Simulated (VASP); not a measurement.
# MnSe (F-43m) in VASP: a series of runs

MnSe is run at these levels: r2SCAN; tasks: single point.

Everything below comes from runs of VASP 6.6.1. Logs are shortened: lines on timing, memory, paths and dates and some standing lists are left out, and cuts for length are marked.

### 1 The cell of the first run

It takes space group F-43m (No. 216, cubic). Conventional cell: a = 5.820 Å, b = 5.820 Å, c = 5.820 Å, α = 90.00°, β = 90.00°, γ = 90.00°. Mn (site symmetry -43m) has 4 Se at 2.52 Å within 3.3 Å. Se (site symmetry -43m) has 4 Mn at 2.52 Å within 3.3 Å.

### 2 Single point, r2SCAN, collinear spin, ferromagnetic start

Contents of POSCAR:

```
MnSe
1.0
    0.0000000000      2.9100000000      2.9100000000
    2.9100000000      0.0000000000      2.9100000000
    2.9100000000      2.9100000000      0.0000000000
Mn Se
1 1
Direct
    0.0000000000      0.0000000000      0.0000000000
    0.7500000000      0.7500000000      0.7500000000
```

Contents of INCAR.step1:

```
PREC     = Accurate       # precision mode
ENCUT    = 550            # plane-wave cutoff, eV
ISMEAR   = 0              # smearing method
SIGMA    = 0.1            # smearing width, eV
LREAL    = False          # projectors in reciprocal space
LASPH    = True           # aspherical terms in the spheres
NELM     = 200            # most SCF steps
ISPIN    = 2              # spin polarisation
MAGMOM   = 4 0            # initial moments
LMAXMIX  = 4              # l up to which the mixer works
NBANDS   = 20             # bands
GGA      = PE             # functional
ALGO     = Normal         # electronic algorithm
EDIFF    = 1E-5           # SCF threshold, eV
LWAVE    = True           # write WAVECAR
LCHARG   = False          # write CHGCAR
GGA_COMPAT= False
```

Contents of INCAR.step2:

```
PREC     = Accurate       # precision mode
ENCUT    = 550            # plane-wave cutoff, eV
EDIFF    = 1E-6           # SCF threshold, eV
ISMEAR   = 0              # smearing method
SIGMA    = 0.1            # smearing width, eV
LREAL    = False          # projectors in reciprocal space
LASPH    = True           # aspherical terms in the spheres
NELM     = 200            # most SCF steps
ALGO     = Normal         # electronic algorithm
ISIF     = 2              # what is computed and relaxed
LWAVE    = False          # write WAVECAR
LCHARG   = False          # write CHGCAR
ISPIN    = 2              # spin polarisation
MAGMOM   = 4 0            # initial moments
LORBIT   = 11             # projections on sites
LMAXMIX  = 4              # l up to which the mixer works
METAGGA  = R2SCAN         # meta-GGA
LMIXTAU  = True         
NBANDS   = 20             # bands
ISTART   = 1            
GGA_COMPAT= False
```

Contents of KPOINTS:

```
regular mesh
0
Gamma
  6 6 6
```

Potentials or basis: VASP PAW PBE potentials, release 64 (Mn_pv, Se).

Started as:

```console
$ cat potpaw_PBE.64/Mn_pv/POTCAR potpaw_PBE.64/Se/POTCAR > POTCAR
$ cp INCAR.step1 INCAR
$ mpirun -np 1 vasp_std > vasp.out
$ cp INCAR.step2 INCAR
$ mpirun -np 1 vasp_std > vasp.out
```

OUTCAR:

```text
PREC = Accurate
   ENCUT = 550
   EDIFF = 1E-6
   ISMEAR = 0
   LREAL = False
   LASPH = True
   NELM = 200
   ISIF = 2
   ISPIN = 2
   LORBIT = 11
   METAGGA = R2SCAN
   ISTART = 1

 ion  position               nearest neighbor table
   1  0.000  0.000  0.000-   2 2.52   2 2.52   2 2.52   2 2.52
   2  0.750  0.750  0.750-   1 2.52   1 2.52   1 2.52   1 2.52

  LATTYP: Found a face centered cubic cell.
 ALAT       =     5.8200000000

  Lattice vectors:

 A1 = (   0.0000000000,   2.9100000000,   2.9100000000)
 A2 = (   2.9100000000,   0.0000000000,   2.9100000000)
 A3 = (   2.9100000000,   2.9100000000,   0.0000000000)

Analysis of symmetry for initial positions (statically):
=====================================================================
 Subroutine PRICEL returns:
 Original cell was already a primitive cell.

 Routine SETGRP: Setting up the symmetry group for a
 face centered cubic supercell.

 Subroutine GETGRP returns: Found 24 space group operations
 (whereof 24 operations were pure point group operations)
 out of a pool of 48 trial point group operations.

The static configuration has the point symmetry T_d .

Analysis of symmetry for dynamics (positions and initial velocities):
=====================================================================
 Subroutine PRICEL returns:
 Original cell was already a primitive cell.

 Routine SETGRP: Setting up the symmetry group for a
 face centered cubic supercell.

 Subroutine GETGRP returns: Found 24 space group operations
 (whereof 24 operations were pure point group operations)
 out of a pool of 48 trial point group operations.

The dynamic configuration has the point symmetry T_d .

Analysis of structural, dynamic, and magnetic symmetry:
=====================================================================
 Subroutine PRICEL returns:
 Original cell was already a primitive cell.

 Routine SETGRP: Setting up the symmetry group for a
 face centered cubic supercell.

 Subroutine GETGRP returns: Found 24 space group operations
 (whereof 24 operations were pure point group operations)
 out of a pool of 48 trial point group operations.

The overall configuration has the point symmetry T_d .

 Subroutine INISYM returns: Found 24 space group operations
 (whereof 24 operations are pure point group operations),
 and found     1 'primitive' translations

----------------------------------------------------------------------------------------

                                     Primitive cell

  volume of cell :      49.2843

  direct lattice vectors                    reciprocal lattice vectors
     0.000000000  2.910000000  2.910000000    -0.171821306  0.171821306  0.171821306
     2.910000000  0.000000000  2.910000000     0.171821306 -0.171821306  0.171821306
     2.910000000  2.910000000  0.000000000     0.171821306  0.171821306 -0.171821306

  length of vectors
     4.115361467  4.115361467  4.115361467     0.297603232  0.297603232  0.297603232

  position of ions in fractional coordinates (direct lattice)
     0.000000000  0.000000000  0.000000000
     0.750000000  0.750000000  0.750000000

  ion indices of the primitive-cell ions
   primitive index   ion index
                 1           1
                 2           2

----------------------------------------------------------------------------------------

 KPOINTS: regular mesh

Automatic generation of k-mesh.
 Grid dimensions read from file:
 generate k-points for:    6    6    6

 Generating k-lattice:

  Cartesian coordinates                     Fractional coordinates (reciprocal lattice)
    -0.028636884  0.028636884  0.028636884     0.166666667  0.000000000  0.000000000
     0.028636884 -0.028636884  0.028636884     0.000000000  0.166666667  0.000000000
     0.028636884  0.028636884 -0.028636884     0.000000000  0.000000000  0.166666667

  Length of vectors
     0.049600539  0.049600539  0.049600539

  Shift w.r.t. Gamma in fractional coordinates (k-lattice)
     0.000000000  0.000000000  0.000000000

 Subroutine IBZKPT returns following result:
 ===========================================

 Found     16 irreducible k-points:

 Following reciprocal coordinates:
            Coordinates               Weight
  0.000000  0.000000  0.000000      1.000000
  0.166667  0.000000  0.000000      8.000000
  0.333333  0.000000  0.000000      8.000000
  0.500000  0.000000  0.000000      4.000000
  0.166667  0.166667  0.000000      6.000000
  0.333333  0.166667  0.000000     24.000000
[... 8 lines left out ...]
 -0.333333  0.333333  0.166667     24.000000
 -0.333333  0.500000  0.166667     12.000000
   k-points           NKPTS =     16   k-points in BZ     NKDIM =     16   number of bands    NBANDS=     20
   number of dos      NEDOS =    301   number of ions     NIONS =      2
   total plane-waves  NPLWV =  32768
   dimension x,y,z NGX =    32 NGY =   32 NGZ =   32
   dimension x,y,z NGXF=    64 NGYF=   64 NGZF=   64
   ions per type =               1   1
   NGX,Y,Z   is equivalent  to a cutoff of  12.93, 12.93, 12.93 a.u.
   NGXF,Y,Z  is equivalent  to a cutoff of  25.85, 25.85, 25.85 a.u.
 SYSTEM =  unknown system
   PREC   = accura    normal or accurate (medium, high low for compatibility)
   ISTART =      1    job   : 0-new  1-cont  2-samecut
   ICHARG =      0    charge: 1-file 2-atom 10-const
   ISPIN  =      2    spin polarized calculation?
   LNONCOLLINEAR =      F non collinear calculations
   LSORBIT =      F    spin-orbit coupling
   LASPH  =      T    aspherical Exc in radial PAW
   ENCUT  =  550.0 eV  40.42 Ry    6.36 a.u.   7.87  7.87  7.87*2*pi/ulx,y,z
   NELM   =    200;   NELMIN=  2; NELMDL=  0     # of ELM steps
   EDIFF  = 0.1E-05   stopping-criterion for ELM
   LREAL  =      F    real-space projection
   EDIFFG = 0.1E-04   stopping-criterion for IOM
   NSW    =      0    number of steps for IOM
   IBRION =     -1    ionic relax: 0-MD 1-quasi-New 2-CG
   NFREE  =      0    steps in history (QN), initial steepest desc. (CG)
   ISIF   =      2    stress and relaxation
   ISYM   =      2    0-nonsym 1-usesym 2-fastsym
   POTIM  = 0.5000    time-step for ionic-motion
   TEBEG  =    0.0;   TEEND  =   0.0 temperature during run
   PSTRESS=    0.0 pullay stress
   NELECT =      19.0000    total number of electrons
   NUPDOWN=      -1.0000    fix difference up-down
   EMIN   =  10.00;   EMAX   =-10.00  energy-range for DOS
   EFERMI =   0.00;   METHOD = LEGACY
   ISMEAR =     0;   SIGMA  =   0.10  broadening in eV -4-tet -1-fermi 0-gaus
   EFERMI_NEDOS =   21; number of points for ismear=-14 and -15
   IALGO  =     38    algorithm
   IMIX   =      4    mixing-type and parameters
     AMIX     =   0.40;   BMIX     =  1.00
     AMIX_MAG =   1.60;   BMIX_MAG =  1.00
  volume/ion in A,a.u.               =      24.64       166.29
  Fermi-wavevector in a.u.,A,eV,Ry     =   1.191488  2.251586 19.315428  1.419644
  Thomas-Fermi vector in A             =   2.327549
   LORBIT       =     11    0 simple, 1 ext, 2 COOP (PROOUT), +10 PAW based schemes
   METAGGA = R2SCAN    functional components
   LHFCALC =     F    Hartree Fock is set to
   AEXX    =    0.0000 exact exchange contribution
   IVDW    =     0    specifies the selected vdW correction
   LEPSILON=     F    determine dielectric tensor
   LRPA    =     F    only Hartree local field effects (RPA)
 spin polarized calculation
 Gauss-broadening in eV      SIGMA  =   0.10
  energy-cutoff  :      550.00
  volume of cell :       49.28
 maximum number of plane-waves:      1459
   NGX = 15   NGY = 15   NGZ = 15

 number of electron      19.0000013 magnetization       5.0000217

 Free energy of the ion-electron system (eV)
  ---------------------------------------------------
  ext. energy  EPLUGINS =         0.00000000
  ---------------------------------------------------
  free energy    TOTEN  =       -30.85574204 eV

  energy without entropy =      -30.85574099  energy(sigma->0) =      -30.85574152

 E-fermi :   4.0222     XC(G=0):  -9.6391

 val. band max:        3.7650368613   @ k =   0.0000   0.0000   0.0000
 cond. band min:       4.2798483651   @ k =   0.5000   0.5000   0.0000
 fundamental gap:      0.5148115038
 Fermi energy:         4.0221856836

 spin component 1

 k-point     1 :       0.0000    0.0000    0.0000
  band No.  band energies     occupation
      1     -49.6024      1.00000
      2     -49.6024      1.00000
      3     -49.6024      1.00000
      4     -10.7783      1.00000
      5      -1.4589      1.00000
      6      -1.4589      1.00000
[... 12 lines left out ...]
     19      14.6925      0.00000
     20      15.7330      0.00000
[... 323 lines left out ...]
 k-point    16 :      -0.3333    0.5000    0.1667
  band No.  band energies     occupation
      1     -49.6043      1.00000
      2     -49.6035      1.00000
      3     -49.6032      1.00000
      4      -9.9329      1.00000
      5      -1.9381      1.00000
      6      -1.1359      1.00000
[... 12 lines left out ...]
     19      17.1775      0.00000
     20      17.3653      0.00000
 Fermi energy:         4.0221856836

 spin component 2

 k-point     1 :       0.0000    0.0000    0.0000
  band No.  band energies     occupation
      1     -43.4287      1.00000
      2     -43.4287      1.00000
      3     -43.4287      1.00000
      4     -10.5278      1.00000
      5       0.7205      1.00000
      6       0.7205      1.00000
[... 12 lines left out ...]
     19      15.9419      0.00000
     20      16.8267      0.00000
[... 323 lines left out ...]
 k-point    16 :      -0.3333    0.5000    0.1667
  band No.  band energies     occupation
      1     -43.4321      1.00000
      2     -43.4305      1.00000
      3     -43.4301      1.00000
      4      -9.7224      1.00000
      5      -0.9612      1.00000
      6      -0.0786      1.00000
[... 12 lines left out ...]
     19      17.8356      0.00000
     20      18.1604      0.00000

------------------------ aborting loop because EDIFF is reached ----------------------------------------

  FORCE on cell =-STRESS in cart. coord.  units (eV):
  Direction    XX          YY          ZZ          XY          YZ          ZX
  --------------------------------------------------------------------------------------
  -------------------------------------------------------------------------------------
  Total        1.0068929      1.0068929      1.0068929     -0.0000000      0.0000000     -0.0000000
  in kB       32.7329299     32.7329299     32.7329299     -0.0000000      0.0000000     -0.0000000
  external PRESSURE =      32.7329299 kB  Pullay stress =       0.0000000 kB

 VOLUME and BASIS-vectors are now :
 -----------------------------------------------------------------------------
  energy-cutoff  :      550.00
  volume of cell :       49.28
      direct lattice vectors                 reciprocal lattice vectors
     0.000000000  2.910000000  2.910000000    -0.171821306  0.171821306  0.171821306
     2.910000000  0.000000000  2.910000000     0.171821306 -0.171821306  0.171821306
     2.910000000  2.910000000  0.000000000     0.171821306  0.171821306 -0.171821306

 POSITION                                       TOTAL-FORCE (eV/Angst)
 -----------------------------------------------------------------------------------
      0.00000      0.00000      0.00000         0.000000      0.000000      0.000000
      4.36500      4.36500      4.36500        -0.000000     -0.000000     -0.000000
 -----------------------------------------------------------------------------------
    total drift:                               -0.000000     -0.000000     -0.000000

  FREE ENERGIE OF THE ION-ELECTRON SYSTEM (eV)
  ---------------------------------------------------
  free  energy   TOTEN  =       -30.8557420442 eV

  energy  without entropy=      -30.8557409865  energy(sigma->0) =      -30.85574152

 total charge

# of ion       s       p       d       tot
------------------------------------------
    1        0.279   6.207   4.876  11.362
    2        1.426   2.543   0.028   3.997
--------------------------------------------------
tot          1.705   8.750   4.904  15.359

 magnetization (x)

# of ion       s       p       d       tot
------------------------------------------
    1        0.054   0.066   4.351   4.471
    2        0.012   0.045   0.020   0.076
--------------------------------------------------
tot          0.065   0.110   4.371   4.546
```

Run time: 53 s. Hardware: 1 thread of Intel Xeon 6975P-C (Granite Rapids), shared host; peak memory 0.22 GiB.

What came out:

```yaml
Free_energy: -30.8557 eV
Pressure: 3.3 GPa
Band_gap_on_the_k_mesh: 0.51 eV (least direct gap 0.91 eV)
Net_moment: 5.00 μB per cell
Site_moments: Mn +4.47; Se +0.08 μB
Valence_electrons_inside_the_program's_atomic_spheres: Mn 11.36; Se 4.00
```

Caveat: the cell stands under pressure; the PAW data sets were made with another functional, which shifts forces and pressure a little; a cell with one magnetic atom can't hold antiferromagnetic order, which such compounds often take.

### 3 Single point, r2SCAN, collinear spin, ferromagnetic start

This run uses another cell than the first one, of 25.96 Å³/atom.

Contents of POSCAR:

```
MnSe
1.0
    0.0000000000      2.9610096674      2.9610096674
    2.9610096674      0.0000000000      2.9610096674
    2.9610096674      2.9610096674      0.0000000000
Mn Se
1 1
Direct
    0.0000000000      0.0000000000      0.0000000000
    0.7500000000      0.7500000000      0.7500000000
```

Contents of INCAR.step1:

```
SYSTEM = MnSe
  ALGO = Normal
  EDIFF = 1E-5
  ENCUT = 550
  GGA = PE
  GGA_COMPAT = .FALSE.
  ISMEAR = 0
  ISPIN = 2
  LASPH = .TRUE.
  LCHARG = .FALSE.
  LMAXMIX = 4
  LREAL = .FALSE.
  LWAVE = .TRUE.
  MAGMOM = 4.8 0
  NBANDS = 20
  NELM = 200
  PREC = Accurate
  SIGMA = 0.02
```

Contents of INCAR.step2:

```
SYSTEM = MnSe
  ALGO = Normal
  EDIFF = 1E-6
  ENCUT = 550
  GGA_COMPAT = .FALSE.
  ISIF = 2
  ISMEAR = 0
  ISPIN = 2
  ISTART = 1
  LASPH = .TRUE.
  LCHARG = .FALSE.
  LMAXMIX = 4
  LMIXTAU = .TRUE.
  LORBIT = 11
  LREAL = .FALSE.
  LWAVE = .FALSE.
  MAGMOM = 4.8 0
  METAGGA = R2SCAN
  NBANDS = 20
  NELM = 200
  PREC = Accurate
  SIGMA = 0.02
```

Contents of KPOINTS:

```
k-points
0
G
  10 10 10
  0 0 0
```

Potentials or basis: VASP PAW PBE potentials, release 64 (Mn_pv, Se).

Started as:

```console
$ cat potpaw_PBE.64/Mn_pv/POTCAR potpaw_PBE.64/Se/POTCAR > POTCAR
$ cp INCAR.step1 INCAR
$ mpirun -np 1 vasp_std > vasp.out
$ cp INCAR.step2 INCAR
$ mpirun -np 1 vasp_std > vasp.out
```

It took 1.8 min on 1 thread of Intel Xeon 6975P-C (Granite Rapids), shared host; peak memory 0.26 GiB.

Results (log left out):

| Quantity | Value |
| --- | --- |
| Free energy | -30.8836 eV |
| Pressure | 0.1 GPa |
| Band gap on the k mesh | 0.82 eV (least direct gap 0.87 eV) |
| Net moment | 5.00 μB per cell |
| Site moments | Mn +4.49; Se +0.06 μB |
| Valence electrons inside the program's atomic spheres | Mn 11.32; Se 3.96 |

Levels at points of the mesh, in eV from the valence-band top:
Spin up:
| k point | band 10 | band 11 | band 12 | band 13 | band 14 | band 15 |
| --- | --- | --- | --- | --- | --- | --- |
| (0.00, 0.00, 0.00) | 0.00 | 0.00 | 0.00 | 0.87 | 5.78 | 5.78 |
| (0.50, 0.00, 0.00) | -3.54 | -0.97 | -0.97 | 2.71 | 6.19 | 6.19 |
| (0.50, 0.50, 0.00) | -3.25 | -2.40 | -2.40 | 2.64 | 4.02 | 9.48 |
Spin down:
```csv
k point,band 5,band 6,band 7,band 8,band 9,band 10
"(0.00, 0.00, 0.00)",-2.74,-2.74,-2.74,1.77,1.77,2.15
"(0.50, 0.00, 0.00)",-4.82,-2.74,-2.74,1.73,1.87,1.87
"(0.50, 0.50, 0.00)",-4.70,-3.00,-3.00,0.82,1.66,2.15
```

Caveat: the PAW data sets were made with another functional, which shifts forces and pressure a little; a cell with one magnetic atom can't hold antiferromagnetic order, which such compounds often take.
